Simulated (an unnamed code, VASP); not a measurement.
# Cross-check of CoTe2 between VASP and the unnamed code, part 2 of 2

One calculation is typed for both programs; each brings its own data sets. How far apart do they land? The structure shown comes from an earlier run, which isn't shown and may have moved the atoms alone.

VASP 6.6.1 and the unnamed code.

So far: Set-up; the unnamed code: elastic constants, LDA.

### Step 3. VASP: elastic constants, LDA

Level of this step: LDA, no spin polarisation; plane waves and PAW (Co, Te) (VASP).

The same cell, functional (in two slightly different forms), mesh and smearing now go to VASP, with its own data sets.

Lines of VASP's logs that name or quote its potential files are left out.

INCAR

```
SYSTEM = CoTe2
PREC = Accurate
ENCUT = 600
EDIFF = 1E-08
NELM = 120
ISMEAR = 1
SIGMA = 0.25
LREAL = .FALSE.
ALGO = Normal
GGA = CA
NBANDS = 27
LASPH = .TRUE.
LORBIT = 11
LWAVE = .FALSE.
LCHARG = .FALSE.
ISIF = 3
IBRION = 6
NFREE = 2
POTIM = 0.015
NSW = 1
GGA_COMPAT = .FALSE.
KPAR = 2
```

POSCAR

```
CoTe2
1.0
    5.1098665588      0.0000000000      0.0000000000
    0.0000000000      6.2189874276      0.0000000000
    0.0000000000      0.0000000000      3.8646761082
Co Te
2 4
Direct
    0.0000000000      0.0000000000      0.0000000000
    0.5000000000      0.5000000000      0.5000000000
    0.2313731284      0.3566078443      0.0000000000
    0.7686268716      0.6433921557      0.0000000000
    0.7313731284      0.1433921557      0.5000000000
    0.2686268716      0.8566078443      0.5000000000
```

KPOINTS

```
Automatic mesh
0
Gamma
2 2 4
0 0 0
```

Potentials, in the order of the species: Co and Te (LDA family, release 64).

Started as:

```bash
$ mpirun -np 2 vasp_std
```

Numbers of over 12 decimals in the logs are rounded to 6 here.

What it wrote:

```text
[banner, memory and clock lines left out]
running    2 mpi-ranks, on    1 nodes
 distrk:  each k-point on    1 cores,    2 groups
 distr:  one band on    1 cores,    1 groups

 POSCAR found type information on POSCAR CoTe
 POSCAR found :  2 types and       6 ions
 LDA part: xc-table for (Slater(with rela. corr.)+CA(PZ))
 , standard interpolation
 POSCAR, INCAR and KPOINTS ok, starting setup
 FFT: planning ... GRIDC
 FFT: planning ... GRID_SOFT
 FFT: planning ... GRID
 WAVECAR not read
 entering main loop
       N       E                     dE             d eps       ncg     rms          rms(c)
DAV:   1     0.302644301315E+03    0.30264E+03   -0.18518E+04   648   0.163E+03
DAV:   2    -0.416695448901E+01   -0.30681E+03   -0.29863E+03   657   0.341E+02
DAV:   3    -0.331474705432E+02   -0.28981E+02   -0.27758E+02   813   0.115E+02
DAV:   4    -0.344702662992E+02   -0.13228E+01   -0.13102E+01   774   0.240E+01
DAV:   5    -0.345146248535E+02   -0.44359E-01   -0.44340E-01   870   0.468E+00    0.185E+01
DAV:   6    -0.379166697732E+02   -0.34020E+01   -0.28443E+01   776   0.758E+01    0.204E+01
DAV:   7    -0.332383709126E+02    0.46783E+01   -0.16777E+01   743   0.724E+01    0.804E+00
DAV:   8    -0.331678550674E+02    0.70516E-01   -0.19278E+00   725   0.828E+00    0.366E+00
DAV:   9    -0.331100455125E+02    0.57810E-01   -0.18076E-01   878   0.574E+00    0.214E+00
DAV:  10    -0.331123987262E+02   -0.23532E-02   -0.16212E-02   861   0.129E+00    0.121E+00
DAV:  11    -0.331061170785E+02    0.62816E-02   -0.16763E-02   909   0.180E+00    0.243E-01
DAV:  12    -0.331063068494E+02   -0.18977E-03   -0.21358E-03   672   0.238E-01    0.159E-01
DAV:  13    -0.331062752385E+02    0.31611E-04   -0.66344E-05   964   0.919E-02    0.672E-02
DAV:  14    -0.331062690797E+02    0.61588E-05   -0.17483E-05   885   0.233E-02    0.391E-02
DAV:  15    -0.331062670364E+02    0.20433E-05   -0.66588E-06   926   0.324E-02    0.255E-02
DAV:  16    -0.331062669847E+02    0.51717E-07   -0.61040E-07   695   0.563E-03    0.114E-02
DAV:  17    -0.331062669702E+02    0.14497E-07   -0.72502E-08   736   0.256E-03    0.187E-03
DAV:  18    -0.331062669675E+02    0.26985E-08   -0.55962E-09   345   0.103E-03
   1 F= -.33106267E+02 E0= -.33099142E+02  d E =-.213735E-01
[... from here on, the cycles between the ionic steps are left out ...]
   2 F= -.33093036E+02 E0= -.33085393E+02  d E =-.229289E-01
  18 F= -.33105182E+02 E0= -.33098053E+02  d E =-.213867E-01
  19 F= -.33105182E+02 E0= -.33098053E+02  d E =-.213868E-01
  20 F= -.33105274E+02 E0= -.33098432E+02  d E =-.205240E-01
  21 F= -.33105238E+02 E0= -.33097848E+02  d E =-.221682E-01
  22 F= -.33104964E+02 E0= -.33097707E+02  d E =-.217714E-01
  23 F= -.33105259E+02 E0= -.33098287E+02  d E =-.209160E-01
  24 F= -.33105457E+02 E0= -.33098334E+02  d E =-.213700E-01
 Finite differences progress:
  Degree of freedom:  12/ 12
  Displacement:        1/  2
  Total:              23/ 24
 bond charge predicted
       N       E                     dE             d eps       ncg     rms          rms(c)
DAV:   1    -0.331040631205E+02    0.13942E-02   -0.40672E-01   654   0.280E+00    0.153E-01
DAV:   2    -0.331054530515E+02   -0.13899E-02   -0.15792E-02   764   0.837E-01    0.623E-02
DAV:   3    -0.331054710697E+02   -0.18018E-04   -0.36222E-04   832   0.176E-01    0.492E-02
DAV:   4    -0.331055055446E+02   -0.34475E-04   -0.42808E-04   892   0.285E-01    0.870E-02
DAV:   5    -0.331054702065E+02    0.35338E-04   -0.31971E-04   886   0.240E-01    0.369E-02
DAV:   6    -0.331054581209E+02    0.12086E-04   -0.64780E-05   836   0.118E-01    0.141E-02
DAV:   7    -0.331054573423E+02    0.77867E-06   -0.49057E-06   972   0.272E-02    0.593E-03
DAV:   8    -0.331054572953E+02    0.46940E-07   -0.19717E-07   951   0.377E-03    0.425E-03
DAV:   9    -0.331054572818E+02    0.13521E-07   -0.85894E-08   702   0.158E-03    0.118E-03
DAV:  10    -0.331054572824E+02   -0.57798E-09   -0.87035E-09   411   0.828E-04
  25 F= -.33105457E+02 E0= -.33098334E+02  d E =-.213699E-01
 Finite differences progress:
  Degree of freedom:  12/ 12
  Displacement:        2/  2
  Total:              24/ 24
```

From OUTCAR (step 3):

```text
ion  position               nearest neighbor table
   1  0.000  0.000  0.000-   3 2.51   4 2.51   5 2.53   6 2.53   5 2.53   6 2.53
   2  0.500  0.500  0.500-   5 2.51   6 2.51   3 2.53   4 2.53   3 2.53   4 2.53
   3  0.231  0.357  0.000-   1 2.51   2 2.53   2 2.53   4 2.96   4 3.27   5 3.47   5 3.47   5 3.47
                             5 3.47   6 3.67   6 3.67   6 3.67   6 3.67
   4  0.769  0.643  0.000-   1 2.51   2 2.53   2 2.53   3 2.96   3 3.27   6 3.47   6 3.47   6 3.47
                             6 3.47   5 3.67   5 3.67   5 3.67   5 3.67
   5  0.731  0.143  0.500-   2 2.51   1 2.53   1 2.53   6 2.96   6 3.27   3 3.47   3 3.47   3 3.47
                             3 3.47   4 3.67   4 3.67   4 3.67   4 3.67
   6  0.269  0.857  0.500-   2 2.51   1 2.53   1 2.53   5 2.96   5 3.27   4 3.47   4 3.47   4 3.47
                             4 3.47   3 3.67   3 3.67   3 3.67   3 3.67

  LATTYP: Found a simple orthorhombic cell.
 ALAT       =     3.8646761082
 B/A-ratio  =     1.3221978804
 C/A-ratio  =     1.6091872264

 Subroutine GETGRP returns: Found  8 space group operations
 (whereof  4 operations were pure point group operations)

The static configuration has the point symmetry C_2h.
 The point group associated with its full space group is D_2h.

 Found     12 irreducible k-points:

   k-points           NKPTS =     12   k-points in BZ     NKDIM =     12   number of bands    NBANDS=     27

   dimension x,y,z NGX =    42 NGY =   50 NGZ =   32
   dimension x,y,z NGXF=    84 NGYF=  100 NGZF=   64

   ENCUT  =  600.0 eV  44.10 Ry    6.64 a.u.  10.21 12.42  7.72*2*pi/ulx,y,z

   NELECT =      42.0000    total number of electrons

 k-points in reciprocal lattice and weights: Automatic mesh
   0.00000000  0.00000000  0.00000000       0.062
   0.50000000  0.00000000  0.00000000       0.062
   0.00000000  0.50000000  0.00000000       0.062
   0.50000000  0.50000000  0.00000000       0.062
   0.00000000  0.00000000  0.25000000       0.125
   0.50000000  0.00000000  0.25000000       0.125
   0.00000000  0.50000000  0.25000000       0.125
   0.50000000  0.50000000  0.25000000       0.125
   0.00000000  0.00000000  0.50000000       0.062
   0.50000000  0.00000000  0.50000000       0.062
   0.00000000  0.50000000  0.50000000       0.062
   0.50000000  0.50000000  0.50000000       0.062

 average (electrostatic) potential at core
       1 -78.4006       2 -78.4006       3 -86.1951       4 -86.1950       5 -86.1951
       6 -86.1951

 E-fermi :   9.8374

 k-point     1 :       0.0000    0.0000    0.0000
  band No.  band energies     occupation
    ...
     17       8.1308      2.00000
     18       8.3597      2.00000
     19       8.5848      2.00000
     20       9.3651      2.02249
     21       9.5143      2.06963
     22      10.7931     -0.00000
     23      11.5148     -0.00000
     24      11.8094     -0.00000
     25      12.1517     -0.00000
     26      12.5806     -0.00000
    ...

 k-point     2 :       0.5000    0.0000    0.0000
  band No.  band energies     occupation
    ...
     16       8.2325      2.00000
     17       8.5675      2.00000
     18       8.5686      2.00000
     19       8.8278      2.00000
     20       8.8293      2.00000
     21      10.5029     -0.00109
     22      10.5038     -0.00107
     23      11.0623     -0.00000
     24      11.0629     -0.00000
     25      11.5614     -0.00000
    ...

 k-point     3 :       0.0000    0.5000    0.0000
  band No.  band energies     occupation
    ...
     18       8.3685      2.00000
     19       8.5995      2.00000
     20       8.6001      2.00000
     21       9.7630      1.47963
     22       9.7632      1.47875
     23      11.4444     -0.00000
     24      11.4447     -0.00000
     25      12.0007     -0.00000
     26      12.0011     -0.00000
     27      13.8320     -0.00000

 Eigenvectors and eigenvalues of the dynamical matrix
 ----------------------------------------------------

   1 f  =    7.321976 THz    46.005335 2PiTHz  244.234843 cm-1    30.281248 meV
             X         Y         Z           dx          dy          dz
      0.000000  0.000000  0.000000    -0.000000    0.000000   -0.637439
      2.554933  3.109494  1.932338     0.000000    0.000000   -0.637439
      1.182286  2.217740  0.000000    -0.000000   -0.000000    0.216415
      3.927581  4.001248  0.000000    -0.000000   -0.000000    0.216415
      3.737219  0.891754  1.932338     0.000000   -0.000000    0.216415
      1.372647  5.327233  1.932338    -0.000000   -0.000000    0.216415

   2 f  =    7.214910 THz    45.332619 2PiTHz  240.663506 cm-1    29.838458 meV
             X         Y         Z           dx          dy          dz
      0.000000  0.000000  0.000000     0.073657   -0.616324   -0.000000
      2.554933  3.109494  1.932338    -0.073657   -0.616324   -0.000000
      1.182286  2.217740  0.000000     0.116193    0.209425   -0.000000
      3.927581  4.001248  0.000000     0.116193    0.209425    0.000000
      3.737219  0.891754  1.932338    -0.116193    0.209425    0.000000
      1.372647  5.327233  1.932338    -0.116193    0.209425    0.000000

   3 f  =    6.683219 THz    41.991904 2PiTHz  222.928190 cm-1    27.639561 meV
             X         Y         Z           dx          dy          dz
      0.000000  0.000000  0.000000    -0.000000   -0.000000   -0.616411
      2.554933  3.109494  1.932338    -0.000000   -0.000000    0.616411
      1.182286  2.217740  0.000000     0.000000    0.000000   -0.244987
      3.927581  4.001248  0.000000    -0.000000    0.000000   -0.244987
      3.737219  0.891754  1.932338    -0.000000    0.000000    0.244987
      1.372647  5.327233  1.932338     0.000000   -0.000000    0.244987

   4 f  =    6.285241 THz    39.491332 2PiTHz  209.653064 cm-1    25.993655 meV
             X         Y         Z           dx          dy          dz
      0.000000  0.000000  0.000000     0.582196   -0.219766   -0.000000
      2.554933  3.109494  1.932338     0.582196    0.219766    0.000000
      1.182286  2.217740  0.000000    -0.197695   -0.131499   -0.000000
      3.927581  4.001248  0.000000    -0.197695   -0.131499   -0.000000
      3.737219  0.891754  1.932338    -0.197695    0.131499    0.000000
      1.372647  5.327233  1.932338    -0.197695    0.131499    0.000000

   5 f  =    6.270737 THz    39.400200 2PiTHz  209.169256 cm-1    25.933671 meV
             X         Y         Z           dx          dy          dz
      0.000000  0.000000  0.000000    -0.679177   -0.100988    0.000000
      2.554933  3.109494  1.932338     0.679177   -0.100988   -0.000000
      1.182286  2.217740  0.000000    -0.114383    0.034299   -0.000000
      3.927581  4.001248  0.000000    -0.114383    0.034299    0.000000
      3.737219  0.891754  1.932338     0.114383    0.034299   -0.000000
      1.372647  5.327233  1.932338     0.114383    0.034299   -0.000000

   6 f  =    5.810802 THz    36.510348 2PiTHz  193.827502 cm-1    24.031537 meV
             X         Y         Z           dx          dy          dz
      0.000000  0.000000  0.000000     0.000000   -0.000000   -0.000000
      2.554933  3.109494  1.932338     0.000000    0.000000    0.000000
      1.182286  2.217740  0.000000    -0.338541   -0.367954   -0.000000
      3.927581  4.001248  0.000000     0.338541    0.367954    0.000000
      3.737219  0.891754  1.932338     0.338541   -0.367954   -0.000000
      1.372647  5.327233  1.932338    -0.338541    0.367954    0.000000

   7 f  =    5.224272 THz    32.825071 2PiTHz  174.262968 cm-1    21.605845 meV
             X         Y         Z           dx          dy          dz
      0.000000  0.000000  0.000000     0.063385    0.563325   -0.000000
      2.554933  3.109494  1.932338     0.063385   -0.563325   -0.000000
      1.182286  2.217740  0.000000    -0.021494   -0.298097    0.000000
      3.927581  4.001248  0.000000    -0.021494   -0.298097   -0.000000
      3.737219  0.891754  1.932338    -0.021494    0.298097    0.000000
      1.372647  5.327233  1.932338    -0.021494    0.298097    0.000000

   8 f  =    4.938735 THz    31.030988 2PiTHz  164.738471 cm-1    20.424958 meV
             X         Y         Z           dx          dy          dz
      0.000000  0.000000  0.000000     0.000000    0.000000   -0.000000
      2.554933  3.109494  1.932338    -0.000000   -0.000000    0.000000
      1.182286  2.217740  0.000000     0.367954   -0.338541    0.000000
      3.927581  4.001248  0.000000    -0.367954    0.338541   -0.000000
      3.737219  0.891754  1.932338    -0.367954   -0.338541   -0.000000
      1.372647  5.327233  1.932338     0.367954    0.338541    0.000000

   9 f  =    4.681838 THz    29.416858 2PiTHz  156.169317 cm-1    19.362519 meV
             X         Y         Z           dx          dy          dz
      0.000000  0.000000  0.000000    -0.000000    0.000000   -0.000000
      2.554933  3.109494  1.932338     0.000000   -0.000000    0.000000
      1.182286  2.217740  0.000000     0.322864    0.381784   -0.000000
      3.927581  4.001248  0.000000    -0.322864   -0.381784    0.000000
      3.737219  0.891754  1.932338     0.322864   -0.381784   -0.000000
      1.372647  5.327233  1.932338    -0.322864    0.381784    0.000000

  10 f  =    3.955759 THz    24.854768 2PiTHz  131.949923 cm-1    16.359698 meV
             X         Y         Z           dx          dy          dz
      0.000000  0.000000  0.000000     0.000000    0.000000   -0.000000
      2.554933  3.109494  1.932338     0.000000   -0.000000    0.000000
      1.182286  2.217740  0.000000    -0.381784    0.322864    0.000000
      3.927581  4.001248  0.000000     0.381784   -0.322864   -0.000000
      3.737219  0.891754  1.932338    -0.381784   -0.322864   -0.000000
      1.372647  5.327233  1.932338     0.381784    0.322864    0.000000

  11 f  =    3.771082 THz    23.694405 2PiTHz  125.789745 cm-1    15.595934 meV
             X         Y         Z           dx          dy          dz
      0.000000  0.000000  0.000000    -0.251735   -0.366562    0.000000
      2.554933  3.109494  1.932338    -0.251735    0.366562   -0.000000
      1.182286  2.217740  0.000000     0.085349   -0.379271   -0.000000
      3.927581  4.001248  0.000000     0.085349   -0.379271    0.000000
      3.737219  0.891754  1.932338     0.085349    0.379271    0.000000
      1.372647  5.327233  1.932338     0.085349    0.379271   -0.000000

  12 f  =    3.658104 THz    22.984547 2PiTHz  122.021227 cm-1    15.128697 meV
             X         Y         Z           dx          dy          dz
      0.000000  0.000000  0.000000     0.000000    0.000000    0.000000
      2.554933  3.109494  1.932338    -0.000000   -0.000000   -0.000000
      1.182286  2.217740  0.000000    -0.000000    0.000000   -0.500000
      3.927581  4.001248  0.000000    -0.000000    0.000000    0.500000
      3.737219  0.891754  1.932338     0.000000   -0.000000    0.500000
      1.372647  5.327233  1.932338     0.000000    0.000000   -0.500000

  13 f  =    3.657836 THz    22.982863 2PiTHz  122.012285 cm-1    15.127588 meV
             X         Y         Z           dx          dy          dz
      0.000000  0.000000  0.000000    -0.000000   -0.000000    0.000000
      2.554933  3.109494  1.932338     0.000000    0.000000   -0.000000
      1.182286  2.217740  0.000000     0.000000   -0.000000    0.500000
      3.927581  4.001248  0.000000     0.000000   -0.000000   -0.500000
      3.737219  0.891754  1.932338    -0.000000    0.000000    0.500000
      1.372647  5.327233  1.932338    -0.000000    0.000000   -0.500000
    [... 43 further lines ...]
      3.737219  0.891754  1.932338    -0.000000    0.000000    0.450738
      1.372647  5.327233  1.932338    -0.000000    0.000000    0.450738

 ELASTIC MODULI CONTR FROM IONIC RELAXATION (kBar)
 Direction    XX          YY          ZZ          XY          YZ          ZX
 --------------------------------------------------------------------------------
 XX        -126.3759     27.7271     50.3656      0.0000      0.0000      0.0000
 YY          27.7271    -15.7930     23.2955     -0.0000      0.0000     -0.0000
 ZZ          50.3656     23.2955   -141.5641     -0.0000     -0.0000     -0.0000
 XY           0.0000     -0.0000     -0.0000    -26.1632      0.0000      0.0000
 YZ           0.0000      0.0000     -0.0000      0.0000    -63.9880     -0.0000
 ZX           0.0000     -0.0000     -0.0000      0.0000     -0.0000   -162.0796
 --------------------------------------------------------------------------------

 TOTAL ELASTIC MODULI (kBar)
 Direction    XX          YY          ZZ          XY          YZ          ZX
 --------------------------------------------------------------------------------
 XX        1359.1412    812.1990    759.5436      0.0000      0.0000      0.0000
 YY         812.1990   2102.1892    604.3607     -0.0000      0.0000     -0.0000
 ZZ         759.5436    604.3607   1891.8699     -0.0000     -0.0000     -0.0000
 XY           0.0000     -0.0000     -0.0000    764.7228      0.0000      0.0000
 YZ           0.0000      0.0000     -0.0000      0.0000    444.5657     -0.0000
 ZX           0.0000     -0.0000     -0.0000      0.0000     -0.0000    557.3626
 --------------------------------------------------------------------------------

 total charge
# of ion       s       p       d       tot
------------------------------------------
    1        0.409   0.508   7.527   8.445
    2        0.409   0.508   7.527   8.445
    3        1.398   1.909   0.093   3.401
    4        1.398   1.909   0.093   3.401
    5        1.398   1.909   0.093   3.401
    6        1.398   1.909   0.093   3.401
--------------------------------------------------
tot          6.411   8.654  15.429  30.494

[... 3 further parts left out ...]
```

This run has no spin polarisation, so a moment on Co, if there is one, isn't seen. The last energy, forces, stress and levels in OUTCAR belong to the last displaced cell, not to the cell of POSCAR. The k-mesh is coarse for a metal.

Levels, forces or a CONTCAR printed for this step are those of its last displaced cell, not of the structure at rest.

### Step 4. Side by side

Known differences besides the potentials themselves: the two LDA forms differ slightly; the data sets hold 98 valence electrons in the unnamed code (on its default PAW (the set named soft_2) files) and 42 in VASP; the cutoff is 420 eV in the unnamed code and 600 eV in VASP; VASP's log shows a relativistic correction to its local exchange, the unnamed code's none; VASP takes each elastic constant from one size of strain, the unnamed code from those that its log lists. Total energies have different zeros and are not compared.

Both answers:

```csv
quantity,unnamed code,VASP,difference
C11 (GPa),136.0,135.9,+0.07 %
C22 (GPa),209.7,210.2,-0.25 %
C33 (GPa),189.8,189.2,+0.33 %
C12 (GPa),80.8,81.2,-0.46 %
C13 (GPa),75.9,76.0,-0.05 %
C23 (GPa),60.5,60.4,+0.04 %
C44 (GPa),44.7,44.5,+0.52 %
C55 (GPa),55.8,55.7,+0.08 %
C66 (GPa),76.5,76.5,-0.01 %
```

### Step 5. Outcome

| Property | Result |
| --- | --- |
| difference in C44 (elastic constants, LDA) | 0.52 % |

**Reading.** The difference in C44 is 0.52 % (elastic constants, LDA), within the 5 % picked in this series as the mark of a large difference. The data sets hold unlike numbers of valence electrons (98 in the unnamed code and 42 in VASP), so part of the differences may come from the potentials. Such differences can come from data sets, numerical settings and the points named under the comparisons, not from the functional's error against experiment.

[Lines on the potential files, build, host, timing and source positions are cut from VASP's logs without a mark.]

[Logs are printed without paths, hosts, clocks, repeated set-up lines and the standing remarks that a program may print on its own settings, such as how far it seeks lower states.]

[Hosts, paths, dates, database ids (printed as entryN), source tags and the programs' standing remarks are cut or masked in the printed files.]

[VASP runs that did not converge can be left out without a line of their own.]
